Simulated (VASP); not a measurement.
# GaAs (P1) in VASP: a series of runs, part 2 of 2

VASP 6.6.1.

## (3) Single point, PBEsol (dynamics (nvt langevin) at 800 K, volume x 1.02, from the last frame before)

File INCAR:

```
SYSTEM = GaAs
  PREC = Accurate
  ENCUT = 520
  EDIFF = 1E-6
  ISMEAR = -1
  SIGMA = 0.0689
  LREAL = Auto
  LASPH = .TRUE.
  NELM = 100
  ALGO = Normal
  ISIF = 2
  LWAVE = .FALSE.
  LCHARG = .FALSE.
  GGA = PS
  NBANDS = 86
```

File KPOINTS:

```
Automatic mesh
0
Gamma
  2 2 2
  0.5 0.5 0.5
```

File POSCAR:

```
GaAs
1.0
    0.0000000000      5.6911428130     -5.6911428130
    5.6911428130      5.6911428130      0.0000000000
    5.6911428130      0.0000000000     -5.6911428130
Ga As
8 8
Direct
    0.5164395090     -0.0006109493      0.4782345285
    0.4898015375      0.5029101525      0.5054839765
   -0.0230012678      0.0344075885      0.4834244352
    0.0058806291      0.5153948155      0.4943234764
    0.4761880151     -0.0061446358      0.0281839703
    0.4791119446      0.5152628560      0.0091757494
    0.0246922287      0.0167472515     -0.0202349517
   -0.0199792913      0.4948178411     -0.0074157338
    0.1189053802      0.1307386802      0.1195207223
    0.1152157873      0.6350052386      0.1111155564
    0.6186415656      0.1415895764      0.1157972171
    0.6026625254      0.6262131556      0.1293410698
    0.1340469788      0.1268658201      0.6204828478
    0.1171849876      0.6319764972      0.6325735653
    0.6175765774      0.1029600766      0.6578519681
    0.6146850668      0.6272173476      0.6299296324
```

Potentials or basis: VASP PAW PBE potentials, release 64 (Ga_d, As).

The run is started by

```
$ cat potpaw_PBE.64/Ga_d/POTCAR potpaw_PBE.64/As/POTCAR > POTCAR
$ mpirun -np 1 vasp_std > vasp.out
```

OUTCAR:

```text
SYSTEM = GaAs
   PREC = Accurate
   ENCUT = 520
   EDIFF = 1E-6
   ISMEAR = -1
   LREAL = Auto
   LASPH = .TRUE.
   NELM = 100
   ISIF = 2
   GGA = PS

 ion  position               nearest neighbor table
   1  0.516  0.999  0.478-  11 2.39  16 2.46  13 2.52  15 2.55
   2  0.490  0.503  0.505-  14 2.45  16 2.46  12 2.47  15 2.63
   3  0.977  0.034  0.483-   9 2.40  15 2.40  13 2.55  14 2.65
   4  0.006  0.515  0.494-  14 2.41  10 2.53  13 2.55  16 2.57
   5  0.476  0.994  0.028-   9 2.36  12 2.42  15 2.44  11 2.50
   6  0.479  0.515  0.009-  12 2.33  10 2.40  11 2.46  16 2.49
[... 8 lines left out ...]
  15  0.618  0.103  0.658-   3 2.40   5 2.44   1 2.55   2 2.63
  16  0.615  0.627  0.630-   1 2.46   2 2.46   6 2.49   4 2.57

  LATTYP: Found a face centered cubic cell.
 ALAT       =    11.3822856260

  Lattice vectors:

 A1 = (   0.0000000000,   5.6911428130,  -5.6911428130)
 A2 = (   5.6911428130,   5.6911428130,   0.0000000000)
 A3 = (   5.6911428130,   0.0000000000,  -5.6911428130)

Analysis of symmetry for initial positions (statically):
=====================================================================
 Subroutine PRICEL returns:
 Original cell was already a primitive cell.

 Routine SETGRP: Setting up the symmetry group for a
 face centered cubic supercell.

 Subroutine GETGRP returns: Found  1 space group operations
 (whereof  1 operations were pure point group operations)
 out of a pool of 48 trial point group operations.

The static configuration has the point symmetry C_1 .

Analysis of symmetry for dynamics (positions and initial velocities):
=====================================================================
 Subroutine PRICEL returns:
 Original cell was already a primitive cell.

 Routine SETGRP: Setting up the symmetry group for a
[... 145 lines left out ...]
     AMIX_MAG =   1.60;   BMIX_MAG =  1.00
  volume/ion in A,a.u.               =      23.04       155.49
  Fermi-wavevector in a.u.,A,eV,Ry     =   1.196702  2.261440 19.484859  1.432097
  Thomas-Fermi vector in A             =   2.332636
   LORBIT       =      0    0 simple, 1 ext, 2 COOP (PROOUT), +10 PAW based schemes
   GGA     = PS    functional components
   LHFCALC =     F    Hartree Fock is set to
   AEXX    =    0.0000 exact exchange contribution
   IVDW    =     0    specifies the selected vdW correction
   LEPSILON=     F    determine dielectric tensor
   LRPA    =     F    only Hartree local field effects (RPA)
 non-spin polarized calculation
  energy-cutoff  :      520.00
  volume of cell :      368.66
 maximum number of plane-waves:      9932
   NGX = 29   NGY = 29   NGZ = 29

 number of electron     144.0000005 magnetization

 Free energy of the ion-electron system (eV)
  ---------------------------------------------------
  ext. energy  EPLUGINS =         0.00000000
  ---------------------------------------------------
  free energy    TOTEN  =       -71.59959864 eV

  energy without entropy =      -71.59855788  energy(sigma->0) =      -71.59907826

 E-fermi :   4.0373     XC(G=0):  -9.6894

 val. band max:        3.6491092487   @ k =   0.0000   0.0000  -0.2500
 cond. band min:       4.4177067610   @ k =   0.0000   0.2500   0.0000
 fundamental gap:      0.7685975123
 Fermi energy:         4.0373331029

 k-point     1 :       0.2500    0.2500    0.2500
  band No.  band energies     occupation
      1     -11.5469      2.00000
      2     -11.4701      2.00000
      3     -11.4341      2.00000
      4     -11.4074      2.00000
      5     -11.3943      2.00000
      6     -11.3666      2.00000
[... 1381 lines left out ...]
     83       7.6816      0.00000
     84       7.8331      0.00000
 [bands above 84 left out]

------------------------ aborting loop because EDIFF is reached ----------------------------------------

  FORCE on cell =-STRESS in cart. coord.  units (eV):
  Direction    XX          YY          ZZ          XY          YZ          ZX
  --------------------------------------------------------------------------------------
  -------------------------------------------------------------------------------------
  Total       -0.4681431     -1.0831036     -0.6535881     -0.8317818     -0.6079042     -1.9762078
  in kB       -2.0345142     -4.7070858     -2.8404443     -3.6148607     -2.6419055     -8.5884489
  external PRESSURE =      -3.1940148 kB  Pullay stress =       0.0000000 kB

 VOLUME and BASIS-vectors are now :
 -----------------------------------------------------------------------------
  energy-cutoff  :      520.00
  volume of cell :      368.66
      direct lattice vectors                 reciprocal lattice vectors
     0.000000000  5.691142813 -5.691142813    -0.087855817  0.087855817 -0.087855817
     5.691142813  5.691142813  0.000000000     0.087855817  0.087855817  0.087855817
     5.691142813  0.000000000 -5.691142813     0.087855817 -0.087855817 -0.087855817

 POSITION                                       TOTAL-FORCE (eV/Angst)
 -----------------------------------------------------------------------------------
      8.40937      8.62680     -5.66083         0.825828     -0.439861     -0.419950
      5.73891      5.64966     -5.66431        -0.289191     -0.529721     -0.648157
      2.94706      5.75606     -8.31148         0.251652     -0.530321     -1.592585
      5.74645      2.96665     -2.84673        -0.423788     -0.718423      0.389630
      5.81657      8.36623     -2.87045        -0.253085      1.083864     -0.651276
      2.98465      5.65913     -2.77892        -0.963049     -0.443322      0.716210
[... 8 lines left out ...]
      4.32989      4.10068     -7.25865        -0.045433      0.563437      1.540257
      7.15460      7.06784     -7.08328        -0.377602      0.504181     -0.342086
 -----------------------------------------------------------------------------------
    total drift:                               -0.005335     -0.007675      0.004227

  FREE ENERGIE OF THE ION-ELECTRON SYSTEM (eV)
  ---------------------------------------------------
  free  energy   TOTEN  =       -71.5995986408 eV

  energy  without entropy=      -71.5985578796  energy(sigma->0) =      -71.59907826
```

OSZICAR:

```text
N       E                     dE             d eps       ncg     rms          rms(c)
DAV:   1     0.151444363098E+04    0.15144E+04   -0.61348E+04  3062   0.238E+03
DAV:   2     0.272258412383E+03   -0.12422E+04   -0.11942E+04  2784   0.692E+02
DAV:   3    -0.440062928087E+02   -0.31626E+03   -0.29741E+03  3428   0.220E+02
DAV:   4    -0.713358274954E+02   -0.27330E+02   -0.26769E+02  3138   0.629E+01
DAV:   5    -0.732337917024E+02   -0.18980E+01   -0.18869E+01  3740   0.171E+01    0.834E+00
DAV:   6    -0.718321705560E+02    0.14016E+01   -0.25983E+00  4002   0.160E+01    0.464E+00
DAV:   7    -0.716068050307E+02    0.22537E+00   -0.14861E+00  3408   0.675E+00    0.146E+00
DAV:   8    -0.715945007127E+02    0.12304E-01   -0.33642E-01  3356   0.856E+00    0.436E-01
DAV:   9    -0.715982012544E+02   -0.37005E-02   -0.56010E-02  3232   0.265E+00    0.158E-01
DAV:  10    -0.715990370967E+02   -0.83584E-03   -0.16885E-02  3888   0.122E+00    0.893E-02
DAV:  11    -0.715994215017E+02   -0.38441E-03   -0.49511E-03  3016   0.708E-01    0.493E-02
DAV:  12    -0.715995949484E+02   -0.17345E-03   -0.11571E-03  3752   0.312E-01    0.207E-02
DAV:  13    -0.715995912675E+02    0.36808E-05   -0.27199E-04  3280   0.158E-01    0.106E-02
DAV:  14    -0.715995958627E+02   -0.45952E-05   -0.70472E-05  3808   0.667E-02    0.530E-03
DAV:  15    -0.715995981490E+02   -0.22863E-05   -0.18102E-05  3256   0.333E-02    0.224E-03
DAV:  16    -0.715995986408E+02   -0.49182E-06   -0.33642E-06  2024   0.211E-02
   1 F= -.71599599E+02 E0= -.71599078E+02  d E =-.104076E-02
```

stdout:

```text
POSCAR found type information on POSCAR GaAs
 POSCAR found :  2 types and      16 ions
 scaLAPACK will be used
 -----------------------------------------------------------------------------
|                                                                             |
|                                                                             |
|     You enforced a specific xc type in the INCAR file but a different       |
|     I HOPE YOU KNOW WHAT YOU ARE DOING!                                     |
|                                                                             |
 -----------------------------------------------------------------------------

 LDA part: xc-table for (Slater+PW92), standard interpolation
 POSCAR, INCAR and KPOINTS ok, starting setup
 FFT: planning ... GRIDC
 FFT: planning ... GRID_SOFT
 FFT: planning ... GRID
 WAVECAR not read
 entering main loop
```

Run time: 8.4 min. Hardware: 1 thread of Intel Xeon 6975P-C (Granite Rapids), shared host; peak memory 0.65 GiB.

Results:

* Free energy: -71.5996 eV
* Pressure: -0.3 GPa
* Largest force: 2.374 eV/Å
* Band gap on the k mesh: 0.77 eV, indirect (least direct gap 0.81 eV)

Forces in eV/Å, atoms in the order of the input:
```
Ga   0.826 -0.440 -0.420
Ga  -0.289 -0.530 -0.648
Ga   0.252 -0.530 -1.593
Ga  -0.424 -0.718  0.390
Ga  -0.253  1.084 -0.651
Ga  -0.963 -0.443  0.716
Ga  -0.617 -2.078  0.968
Ga   0.991  0.658 -0.202
As   0.941  0.116 -0.333
As   0.597 -0.502  0.175
As  -0.688  0.419 -0.349
As   0.449  0.363 -1.065
As  -0.409  0.707  0.999
As   0.011  0.828  0.815
As  -0.045  0.563  1.540
As  -0.378  0.504 -0.342
```

Levels at points of the mesh, in eV from the valence-band top:
| k point | band 69 | band 70 | band 71 | band 72 | band 73 | band 74 | band 75 | band 76 |
| --- | --- | --- | --- | --- | --- | --- | --- | --- |
| (0.25, 0.25, 0.25) | -1.13 | -0.79 | -0.25 | -0.01 | 0.84 | 1.25 | 1.46 | 1.53 |

Caveat: the PAW data sets were made with another functional, which shifts forces and pressure a little. A k mesh can miss the band edges.

## (4) Single point, PBEsol (dynamics (nvt langevin) at 800 K, volume x 1.02, from the last frame before)

File INCAR:

```
SYSTEM = GaAs
ALGO = Normal
EDIFF = 1E-6
ENCUT = 520
GGA = PS
ISIF = 2
ISMEAR = -1
LASPH = .True.
LCHARG = .False.
LREAL = Auto
LWAVE = .False.
NBANDS = 86
NELM = 100
PREC = Accurate
SIGMA = 0.0689
```

KPOINTS is that of step 3.

File POSCAR:

```
GaAs
1.0
    0.0000000000      5.6911428130     -5.6911428130
    5.6911428130      5.6911428130      0.0000000000
    5.6911428130      0.0000000000     -5.6911428130
Ga As
8 8
Direct
    0.5131224248     -0.0011094433      0.4796688626
    0.4854973932      0.5132944465      0.5006196635
   -0.0338793115      0.0322325420      0.4950873827
    0.0105899644      0.5092889241      0.5012729594
    0.4715414088      0.0070573699      0.0353184776
    0.4755549261      0.5040130066      0.0209725891
    0.0241782722      0.0214248709     -0.0232912799
   -0.0331702272      0.5115017485      0.0083434033
    0.1312634430      0.1339172158      0.1163191685
    0.0901309310      0.6433170139      0.1179508268
    0.6120276919      0.1392251128      0.1158517756
    0.5778451900      0.6391095110      0.1412146078
    0.1318012963      0.1319225373      0.6167531048
    0.1176692489      0.6497780185      0.6184814923
    0.6071400971      0.1075866518      0.6724684524
    0.6153163987      0.6259587252      0.6366458581
```

The run is started by

```
$ cat potpaw_PBE.64/Ga_d/POTCAR potpaw_PBE.64/As/POTCAR > POTCAR
$ mpirun -np 1 vasp_std > vasp.out
```

Run time: 8.1 min. Hardware: 1 thread of Intel Xeon 6975P-C (Granite Rapids), shared host; peak memory 0.65 GiB.

The run converged. Its results:

```
Free energy            : -71.2261 eV
Pressure               : -0.2 GPa
Largest force          : 2.679 eV/Å
Band gap on the k mesh : 0.77 eV, indirect (least direct gap 0.80 eV)
```

Forces on the atoms (eV/Å):
```
Ga   0.958 -0.438 -0.742
Ga   0.193 -0.706 -1.385
Ga  -0.145  0.203 -0.985
Ga  -0.131 -0.585  0.880
Ga  -1.244  0.602 -0.817
Ga  -0.320 -0.389  1.579
Ga  -0.198 -1.595  0.516
Ga  -0.367  0.257  0.648
As   2.069 -1.173  1.234
As   0.576  0.617 -1.088
As  -0.075  1.181 -1.359
As  -0.516  0.887 -0.929
As  -0.448  0.405  0.702
As   0.647 -0.434 -0.071
As  -0.614  0.841  2.086
As  -0.387  0.327 -0.270
```

Stress tensor (GPa, compression positive):
```
-0.10  0.12 -0.67
 0.12 -0.36 -0.77
-0.67 -0.77 -0.21
```

Levels at points of the mesh, in eV from the valence-band top:
```
           k point  band 69  band 70  band 71  band 72  band 73  band 74  band 75  band 76
(0.25, 0.25, 0.25)    -1.02    -0.85    -0.16     0.00     0.88     1.17     1.46     1.59
```

Caveat: the PAW data sets were made with another functional, which shifts forces and pressure a little. A k mesh can miss the band edges.
